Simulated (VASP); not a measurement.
# Mg3Sb2 (P-3m1) in VASP: relaxation of cell and atoms with RPBE

Aim: the relaxation of cell and atoms of Mg3Sb2 with RPBE.

Program: VASP 6.6.1. These are calculated values, not measurements. Logs are shortened: lines on timing, memory, paths and dates and some standing lists are left out, and cuts for length are marked.

### Step 1. The cell of the first run

Symmetry: P-3m1, No. 164, trigonal system. Conventional cell: a = 4.582 Å, b = 4.582 Å, c = 7.244 Å, α = 90.00°, β = 90.00°, γ = 120.00°. Within 3.8 Å of Mg (site symmetry 3m) lie 4 Sb at 2.82 to 2.86 Å and 6 Mg at 3.25 to 3.77 Å. Mg (site symmetry -3m) has 6 Sb at 3.15 Å and 6 Mg at 3.77 Å within 4.1 Å. Sb (site symmetry 3m) has 7 Mg at 2.82 to 3.15 Å within 3.7 Å.

### Step 2. Relaxation of cell and atoms, RPBE

INCAR

```
SYSTEM = Mg3Sb2
  PREC = Accurate
  ENCUT = 600
  EDIFF = 1E-7
  ISMEAR = 0
  SIGMA = 0.01
  LREAL = .False.
  LASPH = .True.
  NELM = 120
  ALGO = Normal
  ISIF = 3
  LWAVE = .False.
  LCHARG = .False.
  GGA = RP
  IBRION = 2
  NSW = 80
  EDIFFG = -0.005
  GGA_COMPAT = .False.
  NELMIN = 4
```

KPOINTS

```
Automatic mesh
0
Gamma
  9 9 4
  0 0 0
```

POSCAR

```
Mg3Sb2
1.0
    4.5820000000      0.0000000000      0.0000000000
   -2.2910000000      3.9681284001      0.0000000000
    0.0000000000      0.0000000000      7.2440000000
Mg Sb
3 2
Direct
    0.3333333333      0.6666666667      0.6300000000
    0.6666666667      0.3333333333      0.3700000000
    0.0000000000      0.0000000000      0.0000000000
    0.3333333333      0.6666666667      0.2350000000
    0.6666666667      0.3333333333      0.7650000000
```

Potentials or basis: VASP PAW PBE potentials, release 64 (Mg, Sb).

Launch:

```sh
cat potpaw_PBE.64/Mg/POTCAR potpaw_PBE.64/Sb/POTCAR > POTCAR
mpirun -np 1 vasp_std > vasp.out
```

OUTCAR:

```text
SYSTEM = Mg3Sb2
   PREC = Accurate
   ENCUT = 600
   EDIFF = 1E-7
   ISMEAR = 0
   LREAL = .False.
   LASPH = .True.
   NELM = 120
   ISIF = 3
   GGA = RP
   IBRION = 2
   NSW = 80
   EDIFFG = -0.005
   NELMIN = 4

 ion  position               nearest neighbor table
   1  0.333  0.667  0.630-   5 2.82   5 2.82   5 2.82   4 2.86   2 3.25   2 3.25   2 3.25
   2  0.667  0.333  0.370-   4 2.82   4 2.82   4 2.82   5 2.86   1 3.25   1 3.25   1 3.25
   3  0.000  0.000  0.000-   4 3.15   5 3.15   4 3.15   5 3.15   5 3.15   4 3.15
   4  0.333  0.667  0.235-   2 2.82   2 2.82   2 2.82   1 2.86   3 3.15   3 3.15   3 3.15
   5  0.667  0.333  0.765-   1 2.82   1 2.82   1 2.82   2 2.86   3 3.15   3 3.15   3 3.15

  LATTYP: Found a hexagonal cell.
 ALAT       =     4.5820000000
 C/A-ratio  =     1.5809690092

  Lattice vectors:

 A1 = (   4.5820000000,   0.0000000000,   0.0000000000)
 A2 = (  -2.2910000000,   3.9681284001,   0.0000000000)
 A3 = (   0.0000000000,   0.0000000000,   7.2440000000)

Analysis of symmetry for initial positions (statically):
=====================================================================
 Subroutine PRICEL returns:
 Original cell was already a primitive cell.

 Routine SETGRP: Setting up the symmetry group for a
 hexagonal supercell.

 Subroutine GETGRP returns: Found 12 space group operations
 (whereof 12 operations were pure point group operations)
 out of a pool of 24 trial point group operations.

The static configuration has the point symmetry D_3d.

Analysis of symmetry for dynamics (positions and initial velocities):
=====================================================================
 Subroutine PRICEL returns:
 Original cell was already a primitive cell.

 Routine SETGRP: Setting up the symmetry group for a
 hexagonal supercell.

 Subroutine GETGRP returns: Found 12 space group operations
 (whereof 12 operations were pure point group operations)
 out of a pool of 24 trial point group operations.

The dynamic configuration has the point symmetry D_3d.

 Subroutine INISYM returns: Found 12 space group operations
 (whereof 12 operations are pure point group operations),
 and found     1 'primitive' translations

----------------------------------------------------------------------------------------

                                     Primitive cell

  volume of cell :     131.7101

  direct lattice vectors                    reciprocal lattice vectors
     4.582000000  0.000000000  0.000000000     0.218245308  0.126003987  0.000000000
    -2.291000000  3.968128400  0.000000000     0.000000000  0.252007974  0.000000000
     0.000000000  0.000000000  7.244000000     0.000000000  0.000000000  0.138045279

  length of vectors
     4.582000000  4.582000000  7.244000000     0.252007974  0.252007974  0.138045279

  position of ions in fractional coordinates (direct lattice)
     0.333333333  0.666666667  0.630000000
     0.666666667  0.333333333  0.370000000
     0.000000000  0.000000000  0.000000000
     0.333333333  0.666666667  0.235000000
     0.666666667  0.333333333  0.765000000

  ion indices of the primitive-cell ions
   primitive index   ion index
                 1           1
                 2           2
                 3           3
                 4           4
                 5           5

----------------------------------------------------------------------------------------

 KPOINTS: Automatic mesh

Automatic generation of k-mesh.
 Grid dimensions read from file:
 generate k-points for:    9    9    4

 Generating k-lattice:

  Cartesian coordinates                     Fractional coordinates (reciprocal lattice)
     0.024249479  0.014000443  0.000000000     0.111111111  0.000000000  0.000000000
     0.000000000  0.028000886  0.000000000     0.000000000  0.111111111  0.000000000
     0.000000000  0.000000000  0.034511320     0.000000000  0.000000000  0.250000000

  Length of vectors
     0.028000886  0.028000886  0.034511320

  Shift w.r.t. Gamma in fractional coordinates (k-lattice)
     0.000000000  0.000000000  0.000000000

 Subroutine IBZKPT returns following result:
 ===========================================

 Found     43 irreducible k-points:

 Following reciprocal coordinates:
            Coordinates               Weight
  0.000000  0.000000  0.000000      1.000000
  0.111111 -0.000000  0.000000      6.000000
  0.222222  0.000000  0.000000      6.000000
  0.333333 -0.000000  0.000000      6.000000
  0.444444  0.000000  0.000000      6.000000
  0.111111  0.111111  0.000000      6.000000
[... 16 lines left out ...]
  0.222222  0.111111  0.250000     12.000000
 -0.111111  0.333333  0.250000     12.000000
 [... further k-points ...]
   k-points           NKPTS =     43   k-points in BZ     NKDIM =     43   number of bands    NBANDS=     12
   number of dos      NEDOS =    301   number of ions     NIONS =      5
   total plane-waves  NPLWV =  96000
   dimension x,y,z NGX =    40 NGY =   40 NGZ =   60
   dimension x,y,z NGXF=    80 NGYF=   80 NGZF=  120
   ions per type =               3   2
   NGX,Y,Z   is equivalent  to a cutoff of  14.51, 14.51, 13.77 a.u.
   NGXF,Y,Z  is equivalent  to a cutoff of  29.03, 29.03, 27.54 a.u.
 SYSTEM =  Mg3Sb2
   PREC   = accura    normal or accurate (medium, high low for compatibility)
   ISTART =      0    job   : 0-new  1-cont  2-samecut
   ICHARG =      2    charge: 1-file 2-atom 10-const
   ISPIN  =      1    spin polarized calculation?
   LNONCOLLINEAR =      F non collinear calculations
   LSORBIT =      F    spin-orbit coupling
   LASPH  =      T    aspherical Exc in radial PAW
   ENCUT  =  600.0 eV  44.10 Ry    6.64 a.u.   9.15  9.15 14.47*2*pi/ulx,y,z
   NELM   =    120;   NELMIN=  4; NELMDL= -5     # of ELM steps
   EDIFF  = 0.1E-06   stopping-criterion for ELM
   LREAL  =      F    real-space projection
   EDIFFG = -.5E-02   stopping-criterion for IOM
   NSW    =     80    number of steps for IOM
   IBRION =      2    ionic relax: 0-MD 1-quasi-New 2-CG
   NFREE  =      1    steps in history (QN), initial steepest desc. (CG)
   ISIF   =      3    stress and relaxation
   ISYM   =      2    0-nonsym 1-usesym 2-fastsym
   POTIM  = 0.5000    time-step for ionic-motion
   TEBEG  =    0.0;   TEEND  =   0.0 temperature during run
   PSTRESS=    0.0 pullay stress
   NELECT =      16.0000    total number of electrons
   NUPDOWN=      -1.0000    fix difference up-down
   EMIN   =  10.00;   EMAX   =-10.00  energy-range for DOS
   EFERMI =   0.00;   METHOD = LEGACY
   ISMEAR =     0;   SIGMA  =   0.01  broadening in eV -4-tet -1-fermi 0-gaus
   EFERMI_NEDOS =   21; number of points for ismear=-14 and -15
   IALGO  =     38    algorithm
   IMIX   =      4    mixing-type and parameters
     AMIX     =   0.40;   BMIX     =  1.00
     AMIX_MAG =   1.60;   BMIX_MAG =  1.00
  volume/ion in A,a.u.               =      26.34       177.76
  Fermi-wavevector in a.u.,A,eV,Ry     =   0.810790  1.532171  8.944205  0.657381
  Thomas-Fermi vector in A             =   1.920030
   LORBIT       =      0    0 simple, 1 ext, 2 COOP (PROOUT), +10 PAW based schemes
   GGA     = RP    functional components
   LHFCALC =     F    Hartree Fock is set to
   AEXX    =    0.0000 exact exchange contribution
   IVDW    =     0    specifies the selected vdW correction
   LEPSILON=     F    determine dielectric tensor
   LRPA    =     F    only Hartree local field effects (RPA)
 conjugate gradient relaxation of ions
 non-spin polarized calculation
 Gauss-broadening in eV      SIGMA  =   0.01
  energy-cutoff  :      600.00
  volume of cell :      131.71
 maximum number of plane-waves:      4414
 NGX is ok and might be reduce to    40
   NGX = 19   NGY = 19   NGZ = 29

--------------------------------------- Ionic step        1  -------------------------------------------

 number of electron      16.0000000 magnetization

 Free energy of the ion-electron system (eV)
  ---------------------------------------------------
  ext. energy  EPLUGINS =         0.00000000
  ---------------------------------------------------
  free energy    TOTEN  =       -13.35593320 eV

  energy without entropy =      -13.35593320  energy(sigma->0) =      -13.35593320

------------------------ aborting loop because EDIFF is reached ----------------------------------------

  FORCE on cell =-STRESS in cart. coord.  units (eV):
  Direction    XX          YY          ZZ          XY          YZ          ZX
  --------------------------------------------------------------------------------------
  -------------------------------------------------------------------------------------
  Total        1.6023222      1.6023222      2.1624212      0.0000000      0.0000000      0.0000000
  in kB       19.4913170     19.4913170     26.3045959      0.0000000      0.0000000      0.0000000
  external PRESSURE =      21.7624100 kB  Pullay stress =       0.0000000 kB
[... 98 lines left out ...]
  FREE ENERGIE OF THE ION-ELECTRON SYSTEM (eV)
  ---------------------------------------------------
  free  energy   TOTEN  =       -13.4146862759 eV

  energy  without entropy=      -13.4146862759  energy(sigma->0) =      -13.41468628

[... ionic steps 4 to 7 ...]

--------------------------------------- Ionic step        8  -------------------------------------------

 number of electron      16.0000000 magnetization

------------------------ aborting loop because EDIFF is reached ----------------------------------------

  FORCE on cell =-STRESS in cart. coord.  units (eV):
  Direction    XX          YY          ZZ          XY          YZ          ZX
  --------------------------------------------------------------------------------------
  -------------------------------------------------------------------------------------
  Total       -0.0315942     -0.0315942     -0.0825796      0.0000000      0.0000000     -0.0000000
  in kB       -0.3694928     -0.3694928     -0.9657659      0.0000000      0.0000000     -0.0000000
  external PRESSURE =      -0.5682505 kB  Pullay stress =       0.0000000 kB
[... 63 lines left out ...]
  energy  without entropy=      -13.4239996013  energy(sigma->0) =      -13.42399960

--------------------------------------- Ionic step       10  -------------------------------------------

 number of electron      16.0000000 magnetization

 Free energy of the ion-electron system (eV)
  ---------------------------------------------------
  ext. energy  EPLUGINS =         0.00000000
  ---------------------------------------------------
  free energy    TOTEN  =       -13.42400458 eV

  energy without entropy =      -13.42400458  energy(sigma->0) =      -13.42400458

 E-fermi :   4.2623     XC(G=0):  -8.5359

 val. band max:        4.2193663029   @ k =   0.0000   0.0000   0.0000
 cond. band min:       4.4578708985   @ k =   0.0000   0.4444   0.2500
 fundamental gap:      0.2385045956
 Fermi energy:         4.2622593828

 k-point     1 :       0.0000    0.0000    0.0000
  band No.  band energies     occupation
      1      -5.8503      2.00000
      2      -4.6924      2.00000
      3      -0.5020      2.00000
      4       3.1681      2.00000
      5       3.1681      2.00000
      6       3.8394      2.00000
      7       3.8394      2.00000
      8       4.2194      2.00000
      9       5.1830      0.00000
     10       5.4080      0.00000
     11       7.2527      0.00000
     12       7.2527      0.00000
[... 331 lines left out ...]
 k-point    24 :      -0.1111    0.3333    0.2500
  band No.  band energies     occupation
      1      -5.2317      2.00000
      2      -4.6058      2.00000
      3       0.1607      2.00000
      4       1.0459      2.00000
      5       1.4810      2.00000
      6       2.1525      2.00000
      7       2.8904      2.00000
      8       3.4892      2.00000
      9       5.2827      0.00000
     10       6.5764      0.00000
     11       7.0847      0.00000
     12       7.5975      0.00000

 [... further k-points ...]

------------------------ aborting loop because EDIFF is reached ----------------------------------------

  FORCE on cell =-STRESS in cart. coord.  units (eV):
  Direction    XX          YY          ZZ          XY          YZ          ZX
  --------------------------------------------------------------------------------------
  -------------------------------------------------------------------------------------
  Total        0.0040973      0.0040973      0.0015797      0.0000000     -0.0000000      0.0000000
  in kB        0.0479877      0.0479877      0.0185013      0.0000000     -0.0000000      0.0000000
  external PRESSURE =       0.0381589 kB  Pullay stress =       0.0000000 kB
[... 20 lines left out ...]
  FREE ENERGIE OF THE ION-ELECTRON SYSTEM (eV)
  ---------------------------------------------------
  free  energy   TOTEN  =       -13.4240045828 eV

  energy  without entropy=      -13.4240045828  energy(sigma->0) =      -13.42400458

 reached required accuracy - stopping structural energy minimisation
```

Run time: 6.7 min. Hardware: 1 thread of Intel Xeon Platinum 8259CL at 2.50GHz (Skylake/Cascade Lake), shared host; peak memory 0.37 GiB.

What came out:

| Property | Result |
| --- | --- |
| Free energy | -13.4240 eV |
| Relaxed volume | 27.36 Å³/atom |
| Relaxed cell | a = 4.639 Å, b = 4.639 Å, c = 7.339 Å, α = 90.00°, β = 90.00°, γ = 120.00° |
| Space group after relaxing (to 0.1 Å) | P-3m1 (No. 164) |
| Energy gained by relaxing | 13.6 meV/atom |
| Ionic steps | 10 |
| Pressure after relaxing | 0.0 GPa |
| Band gap on the k mesh | 0.24 eV (least direct gap 0.96 eV) |

Forces on the atoms (eV/Å):
```
Mg   0.000  0.000 -0.001
Mg   0.000  0.000  0.001
Mg   0.000  0.000  0.000
Sb   0.000  0.000  0.002
Sb   0.000  0.000 -0.002
```

The path:
```tsv
step	energy change (eV)	largest force (eV/Å)	pressure (GPa)	volume (Å³)
1	0.0000	0.5402	2.18	131.71
2	-0.0587	0.1842	-0.32	138.65
3	-0.0588	0.1943	-0.25	138.42
4	-0.0632	0.1402	-0.15	137.86
5	-0.0670	0.0436	0.05	136.87
6	-0.0671	0.0257	0.09	136.68
7	-0.0680	0.0056	-0.02	136.92
8	-0.0680	0.0074	-0.06	137.00
9	-0.0681	0.0008	0.02	136.73
10	-0.0681	0.0024	0.00	136.80
```

Final structure:
```
Mg Sb
1.0
     4.63921    0.00000    0.00000
    -2.31961    4.01768    0.00000
     0.00000    0.00000    7.33933
Mg Sb
3 2
Cartesian
  0.0000 2.6785 4.6410
  2.3196 1.3392 2.6983
  4.6392 0.0000 0.0000
  0.0000 2.6785 1.6605
  2.3196 1.3392 5.6789
```

Caveat: semilocal functionals underestimate gaps, and a narrow one can read as zero; the PAW data sets were made with another functional, which shifts forces and pressure a little; spin-orbit coupling is left out, which moves the levels of the heavy elements. Zero-point motion and thermal expansion aren't in these numbers.
